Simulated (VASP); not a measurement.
# SrMg (P4mm) in VASP: notebook

SrMg is run at these levels: r2SCAN; tasks: single point.

Everything below comes from runs of VASP 6.6.1. Logs are shortened: lines on timing, memory, paths and dates and some standing lists are left out, and cuts for length are marked.

## Step 1: The cell of the first run

It takes space group P4mm (No. 99, tetragonal). Conventional cell: a = 3.900 Å, b = 3.900 Å, c = 3.900 Å, α = 90.00°, β = 90.00°, γ = 90.00°. Within 4.2 Å of Sr (site symmetry 4mm) lie 8 Mg at 3.21 to 3.57 Å and 6 Sr at 3.90 Å. Within 4.2 Å of Mg (site symmetry 4mm) lie 8 Sr at 3.21 to 3.57 Å and 6 Mg at 3.90 Å.

## Step 2: Single point, r2SCAN (all Mg atoms moved +0.312 Å, as atom 2 along Cartesian [0 0 1])

Contents of POSCAR:

```
SrMg
1.0
    3.9000000000      0.0000000000      0.0000000000
    0.0000000000      3.9000000000      0.0000000000
    0.0000000000      0.0000000000      3.9000000000
Sr Mg
1 1
Direct
    0.5000000000      0.5000000000      0.5000000000
    0.0000000000      0.0000000000      0.0801282051
```

Contents of INCAR.step1:

```
PREC = Accurate
ENCUT = 520
ISMEAR = 0
SIGMA = 0.15
LREAL = F
LASPH = T
NELM = 80
NBANDS = 13
GGA = PE
ALGO = Normal
EDIFF = 1E-4
LWAVE = T
LCHARG = F
```

Contents of INCAR.step2:

```
PREC = Accurate
ENCUT = 520
EDIFF = 1E-7
ISMEAR = 0
SIGMA = 0.15
LREAL = F
LASPH = T
NELM = 80
ALGO = Normal
ISIF = 2
LWAVE = F
LCHARG = F
METAGGA = R2SCAN
LMIXTAU = T
NBANDS = 13
ISTART = 1
```

Contents of KPOINTS:

```
Automatic mesh
0
Gamma
  12 12 12
```

Potentials or basis: VASP PAW PBE potentials, release 64 (Sr_sv, Mg).

Started as:

```
> cat potpaw_PBE.64/Sr_sv/POTCAR potpaw_PBE.64/Mg/POTCAR > POTCAR
> cp INCAR.step1 INCAR
> mpirun -np 1 vasp_std > vasp.out
> cp INCAR.step2 INCAR
> mpirun -np 1 vasp_std > vasp.out
```

OUTCAR:

```text
PREC = Accurate
   ENCUT = 520
   EDIFF = 1E-7
   ISMEAR = 0
   LREAL = F
   LASPH = T
   NELM = 80
   ISIF = 2
   METAGGA = R2SCAN
   ISTART = 1

 ion  position               nearest neighbor table
   1  0.500  0.500  0.500-   2 3.21   2 3.21   2 3.21   2 3.21   2 3.57   2 3.57   2 3.57   2 3.57

   2  0.000  0.000  0.080-   1 3.21   1 3.21   1 3.21   1 3.21   1 3.57   1 3.57   1 3.57   1 3.57

  LATTYP: Found a simple cubic cell.
 ALAT       =     3.9000000000

  Lattice vectors:

 A1 = (   3.9000000000,   0.0000000000,   0.0000000000)
 A2 = (   0.0000000000,   3.9000000000,   0.0000000000)
 A3 = (   0.0000000000,   0.0000000000,   3.9000000000)

Analysis of symmetry for initial positions (statically):
=====================================================================
 Subroutine PRICEL returns:
 Original cell was already a primitive cell.

 Routine SETGRP: Setting up the symmetry group for a
 simple cubic supercell.

 Subroutine GETGRP returns: Found  8 space group operations
 (whereof  8 operations were pure point group operations)
 out of a pool of 48 trial point group operations.

The static configuration has the point symmetry C_4v.

Analysis of symmetry for dynamics (positions and initial velocities):
=====================================================================
 Subroutine PRICEL returns:
 Original cell was already a primitive cell.

 Routine SETGRP: Setting up the symmetry group for a
 simple cubic supercell.

 Subroutine GETGRP returns: Found  8 space group operations
 (whereof  8 operations were pure point group operations)
 out of a pool of 48 trial point group operations.

The dynamic configuration has the point symmetry C_4v.

 Subroutine INISYM returns: Found  8 space group operations
 (whereof  8 operations are pure point group operations),
 and found     1 'primitive' translations

----------------------------------------------------------------------------------------

                                     Primitive cell

  volume of cell :      59.3190

  direct lattice vectors                    reciprocal lattice vectors
     3.900000000  0.000000000  0.000000000     0.256410256  0.000000000  0.000000000
     0.000000000  3.900000000  0.000000000     0.000000000  0.256410256  0.000000000
     0.000000000  0.000000000  3.900000000     0.000000000  0.000000000  0.256410256

  length of vectors
     3.900000000  3.900000000  3.900000000     0.256410256  0.256410256  0.256410256

  position of ions in fractional coordinates (direct lattice)
     0.500000000  0.500000000  0.500000000
     0.000000000  0.000000000  0.080128205

  ion indices of the primitive-cell ions
   primitive index   ion index
                 1           1
                 2           2

----------------------------------------------------------------------------------------

 KPOINTS: Automatic mesh

Automatic generation of k-mesh.
 Grid dimensions read from file:
 generate k-points for:   12   12   12

 Generating k-lattice:

  Cartesian coordinates                     Fractional coordinates (reciprocal lattice)
     0.021367521  0.000000000  0.000000000     0.083333333  0.000000000  0.000000000
     0.000000000  0.021367521  0.000000000     0.000000000  0.083333333  0.000000000
     0.000000000  0.000000000  0.021367521     0.000000000  0.000000000  0.083333333

  Length of vectors
     0.021367521  0.021367521  0.021367521

  Shift w.r.t. Gamma in fractional coordinates (k-lattice)
     0.000000000  0.000000000  0.000000000

 Subroutine IBZKPT returns following result:
 ===========================================

 Found    196 irreducible k-points:

 Following reciprocal coordinates:
            Coordinates               Weight
  0.000000  0.000000  0.000000      1.000000
  0.083333  0.000000  0.000000      4.000000
  0.000000  0.000000  0.083333      2.000000
  0.166667  0.000000  0.000000      4.000000
  0.000000  0.000000  0.166667      2.000000
  0.250000  0.000000  0.000000      4.000000
[... 16 lines left out ...]
  0.000000  0.333333  0.083333      8.000000
  0.083333  0.000000  0.333333      8.000000
 [... further k-points ...]
   k-points           NKPTS =    196   k-points in BZ     NKDIM =    196   number of bands    NBANDS=     13
   number of dos      NEDOS =    301   number of ions     NIONS =      2
   total plane-waves  NPLWV =  27000
   dimension x,y,z NGX =    30 NGY =   30 NGZ =   30
   dimension x,y,z NGXF=    60 NGYF=   60 NGZF=   60
   ions per type =               1   1
   NGX,Y,Z   is equivalent  to a cutoff of  12.79, 12.79, 12.79 a.u.
   NGXF,Y,Z  is equivalent  to a cutoff of  25.58, 25.58, 25.58 a.u.
 SYSTEM =  unknown system
   PREC   = accura    normal or accurate (medium, high low for compatibility)
   ISTART =      1    job   : 0-new  1-cont  2-samecut
   ICHARG =      0    charge: 1-file 2-atom 10-const
   ISPIN  =      1    spin polarized calculation?
   LNONCOLLINEAR =      F non collinear calculations
   LSORBIT =      F    spin-orbit coupling
   LASPH  =      T    aspherical Exc in radial PAW
   ENCUT  =  520.0 eV  38.22 Ry    6.18 a.u.   7.25  7.25  7.25*2*pi/ulx,y,z
   NELM   =     80;   NELMIN=  2; NELMDL=  0     # of ELM steps
   EDIFF  = 0.1E-06   stopping-criterion for ELM
   LREAL  =      F    real-space projection
   EDIFFG = 0.1E-05   stopping-criterion for IOM
   NSW    =      0    number of steps for IOM
   IBRION =     -1    ionic relax: 0-MD 1-quasi-New 2-CG
   NFREE  =      0    steps in history (QN), initial steepest desc. (CG)
   ISIF   =      2    stress and relaxation
   ISYM   =      2    0-nonsym 1-usesym 2-fastsym
   POTIM  = 0.5000    time-step for ionic-motion
   TEBEG  =    0.0;   TEEND  =   0.0 temperature during run
   PSTRESS=    0.0 pullay stress
   NELECT =      12.0000    total number of electrons
   NUPDOWN=      -1.0000    fix difference up-down
   EMIN   =  10.00;   EMAX   =-10.00  energy-range for DOS
   EFERMI =   0.00;   METHOD = LEGACY
   ISMEAR =     0;   SIGMA  =   0.15  broadening in eV -4-tet -1-fermi 0-gaus
   EFERMI_NEDOS =   21; number of points for ismear=-14 and -15
   IALGO  =     38    algorithm
   IMIX   =      4    mixing-type and parameters
     AMIX     =   0.40;   BMIX     =  1.00
     AMIX_MAG =   1.60;   BMIX_MAG =  1.00
  volume/ion in A,a.u.               =      29.66       200.15
  Fermi-wavevector in a.u.,A,eV,Ry     =   0.961031  1.816085 12.566071  0.923580
  Thomas-Fermi vector in A             =   2.090367
   LORBIT       =      0    0 simple, 1 ext, 2 COOP (PROOUT), +10 PAW based schemes
   METAGGA = R2SCAN    functional components
   LHFCALC =     F    Hartree Fock is set to
   AEXX    =    0.0000 exact exchange contribution
   IVDW    =     0    specifies the selected vdW correction
   LEPSILON=     F    determine dielectric tensor
   LRPA    =     F    only Hartree local field effects (RPA)
 non-spin polarized calculation
 Gauss-broadening in eV      SIGMA  =   0.15
  energy-cutoff  :      520.00
  volume of cell :       59.32
 maximum number of plane-waves:      1628
 NGX is ok and might be reduce to    30
   NGX = 15   NGY = 15   NGZ = 15

 number of electron      12.0000000 magnetization

 Free energy of the ion-electron system (eV)
  ---------------------------------------------------
  ext. energy  EPLUGINS =         0.00000000
  ---------------------------------------------------
  free energy    TOTEN  =       -18.92677088 eV

  energy without entropy =      -18.91031918  energy(sigma->0) =      -18.91854503

 E-fermi :   2.7717     XC(G=0):  -9.1322

 val. band max:        2.7552217764   @ k =   0.0833   0.5000   0.5000
 cond. band min:       2.7893281704   @ k =   0.0000   0.5000   0.5000
 fundamental gap:      0.0341063940
 Fermi energy:         2.7717418035

 k-point     1 :       0.0000    0.0000    0.0000
  band No.  band energies     occupation
      1     -34.1528      2.00000
      2     -15.4960      2.00000
      3     -15.4960      2.00000
      4     -15.4922      2.00000
      5      -2.7172      2.00000
      6       3.5660      0.00000
      7       3.5744      0.00000
      8       7.4232      0.00000
      9       7.4232      0.00000
     10       7.6725      0.00000
     11       8.2887      0.00000
     12       8.5070      0.00000
     13       8.5070      0.00000

 k-point     2 :       0.0833    0.0000    0.0000
  band No.  band energies     occupation
      1     -34.1516      2.00000
      2     -15.5176      2.00000
      3     -15.4940      2.00000
      4     -15.4901      2.00000
      5      -2.6246      2.00000
      6       3.4976      0.00000
      7       3.6274      0.00000
      8       7.0877      0.00000
      9       7.2604      0.00000
     10       7.3453      0.00000
     11       8.3561      0.00000
     12       8.8132      0.00000
     13       8.8920      0.00000

 k-point     3 :       0.0000    0.0000    0.0833
  band No.  band energies     occupation
      1     -34.1516      2.00000
      2     -15.5131      2.00000
      3     -15.4941      2.00000
      4     -15.4941      2.00000
      5      -2.6261      2.00000
      6       3.4991      0.00000
      7       3.6194      0.00000
      8       7.1232      0.00000
      9       7.1232      0.00000
     10       7.5399      0.00000
     11       8.3148      0.00000
     12       8.8139      0.00000
     13       8.8139      0.00000
[... 305 lines left out ...]
 k-point    23 :       0.0000    0.3333    0.0833
  band No.  band energies     occupation
      1     -34.1379      2.00000
      2     -15.7260      2.00000
      3     -15.4898      2.00000
      4     -15.4720      2.00000
      5      -1.2732      2.00000
      6       1.9077      2.00000
      7       4.2737      0.00000
      8       5.5970      0.00000
      9       5.6993      0.00000
     10       8.2909      0.00000
     11       8.3382      0.00000
     12       9.4717      0.00000
     13      10.2819      0.00000

 k-point    24 :       0.0833    0.0000    0.3333
  band No.  band energies     occupation
      1     -34.1382      2.00000
      2     -15.7166      2.00000
      3     -15.4945      2.00000
      4     -15.4725      2.00000
      5      -1.2929      2.00000
      6       1.8974      2.00000
      7       4.2378      0.00000
      8       5.5736      0.00000
      9       5.7989      0.00000
     10       8.2309      0.00000
     11       8.4675      0.00000
     12       9.5981      0.00000
     13      10.1449      0.00000

 [... further k-points ...]
[... 5 lines left out ...]
  --------------------------------------------------------------------------------------
  -------------------------------------------------------------------------------------
  Total        2.9224968      2.9224968      2.3146382      0.0000000     -0.0000000      0.0000000
  in kB       78.9352164     78.9352164     62.5172519      0.0000000     -0.0000000      0.0000000
  external PRESSURE =      73.4625616 kB  Pullay stress =       0.0000000 kB

 VOLUME and BASIS-vectors are now :
 -----------------------------------------------------------------------------
  energy-cutoff  :      520.00
  volume of cell :       59.32
      direct lattice vectors                 reciprocal lattice vectors
     3.900000000  0.000000000  0.000000000     0.256410256  0.000000000  0.000000000
     0.000000000  3.900000000  0.000000000     0.000000000  0.256410256  0.000000000
     0.000000000  0.000000000  3.900000000     0.000000000  0.000000000  0.256410256

 POSITION                                       TOTAL-FORCE (eV/Angst)
 -----------------------------------------------------------------------------------
      1.95000      1.95000      1.95000         0.000000     -0.000000      1.072920
      0.00000      0.00000      0.31250         0.000000      0.000000     -1.072920
 -----------------------------------------------------------------------------------
    total drift:                                0.000000      0.000000     -0.000063

  FREE ENERGIE OF THE ION-ELECTRON SYSTEM (eV)
  ---------------------------------------------------
  free  energy   TOTEN  =       -18.9267708769 eV

  energy  without entropy=      -18.9103191791  energy(sigma->0) =      -18.91854503
```

Run time: 11 min. Hardware: 1 thread of Oxide Virtual Turin-like, shared host; peak memory 0.27 GiB.

Results:

```
Free energy            : -18.9268 eV
Pressure               : 7.3 GPa
Largest force          : 1.073 eV/Å
Band gap on the k mesh : zero (band 6 reaches 3.57 eV, above the bottom of band 7 at 1.93 eV)
```

Forces on the atoms (eV/Å):
```
Sr   0.000  0.000  1.073
Mg   0.000  0.000 -1.073
```

Levels at points of the mesh, in eV from the Fermi level:
```
           k point  band 2  band 3  band 4  band 5  band 6  band 7  band 8  band 9  band 10  band 11
(0.00, 0.00, 0.00)  -18.27  -18.27  -18.26   -5.49    0.79    0.80    4.65    4.65     4.90     5.52
(0.50, 0.00, 0.00)  -18.58  -18.24  -18.23   -2.78   -2.48    1.97    2.56    2.72     5.47     5.98
(0.00, 0.00, 0.50)  -18.56  -18.24  -18.24   -2.91   -2.39    1.91    2.67    2.67     5.68     5.95
(0.50, 0.50, 0.00)  -18.52  -18.52  -18.21   -2.50    0.13    0.13    0.75    3.70     3.70     6.89
(0.00, 0.50, 0.50)  -18.52  -18.51  -18.21   -2.44    0.02    0.12    0.78    3.48     3.64     7.23
(0.50, 0.50, 0.50)  -18.48  -18.48  -18.47   -0.95   -0.84   -0.84    1.55    4.12     4.12     4.25
```

Caveat: the cell differs from its parent crystal (all Mg atoms moved +0.312 Å, as atom 2 along Cartesian [0 0 1]); the PAW data sets were made with another functional, which shifts forces and pressure a little.

## Step 3: Single point, r2SCAN (all Mg atoms moved +0.188 Å, as atom 2 along Cartesian [0 0 1])

POSCAR: that of step 2 with these lines changed.

```diff
@@ -9,2 +9,2 @@
     0.5000000000      0.5000000000      0.5000000000
-    0.0000000000      0.0000000000      0.0801282051
+    0.0000000000      0.0000000000      0.0480769231
```

Contents of INCAR.step1:

```
ALGO = Normal ; EDIFF = 1E-4
ENCUT = 520 ; GGA = PE
ISMEAR = 0 ; LASPH = True
LCHARG = False ; LREAL = False
LWAVE = True ; NBANDS = 13
NELM = 60 ; PREC = Accurate
SIGMA = 0.15
```

Contents of INCAR.step2:

```
ALGO = Normal ; EDIFF = 1E-6
ENCUT = 520 ; ISIF = 2
ISMEAR = 0 ; ISTART = 1
LASPH = True ; LCHARG = True
LELF = True ; LMIXTAU = True
LREAL = False ; LVHAR = True
LWAVE = False ; METAGGA = R2SCAN
NBANDS = 13 ; NELM = 60
PREC = Accurate ; SIGMA = 0.15
```

Contents of KPOINTS:

```
k-points
0
Gamma
  12 12 12
```

Potentials or basis: VASP PAW PBE potentials, release 64 (Sr_sv, Mg).

Started as:

```
> cat potpaw_PBE.64/Sr_sv/POTCAR potpaw_PBE.64/Mg/POTCAR > POTCAR
> cp INCAR.step1 INCAR
> mpirun -np 1 vasp_std > vasp.out
> cp INCAR.step2 INCAR
> mpirun -np 1 vasp_std > vasp.out
```

Run time: 8.4 min. Hardware: 1 thread of Oxide Virtual Turin-like, shared host; peak memory 0.27 GiB.

The run converged. Its results:

```
Free energy            : -19.0352 eV
Pressure               : 6.9 GPa
Largest force          : 0.658 eV/Å
Band gap on the k mesh : zero (band 6 reaches 3.61 eV, above the bottom of band 7 at 1.91 eV)
```

Forces on the atoms (eV/Å):
```
Sr   0.000  0.000  0.658
Mg   0.000  0.000 -0.658
```

Stress tensor (GPa, compression positive):
```
7.09 0.00 0.00
0.00 7.09 0.00
0.00 0.00 6.50
```

Levels at points of the mesh, in eV from the Fermi level:
```
           k point  band 4  band 5  band 6  band 7  band 8  band 9
(0.00, 0.00, 0.00)  -18.25   -5.50    0.83    0.83    4.70    4.70
(0.50, 0.00, 0.00)  -18.22   -2.79   -2.49    2.01    2.62    2.68
(0.00, 0.00, 0.50)  -18.23   -2.84   -2.46    1.99    2.66    2.66
(0.50, 0.50, 0.00)  -18.20   -2.49    0.12    0.12    0.71    3.66
(0.00, 0.50, 0.50)  -18.20   -2.46    0.08    0.12    0.72    3.58
(0.50, 0.50, 0.50)  -18.46   -0.90   -0.86   -0.86    1.52    4.15
```

Caveat: the cell differs from its parent crystal (all Mg atoms moved +0.188 Å, as atom 2 along Cartesian [0 0 1]); the PAW data sets were made with another functional, which shifts forces and pressure a little.
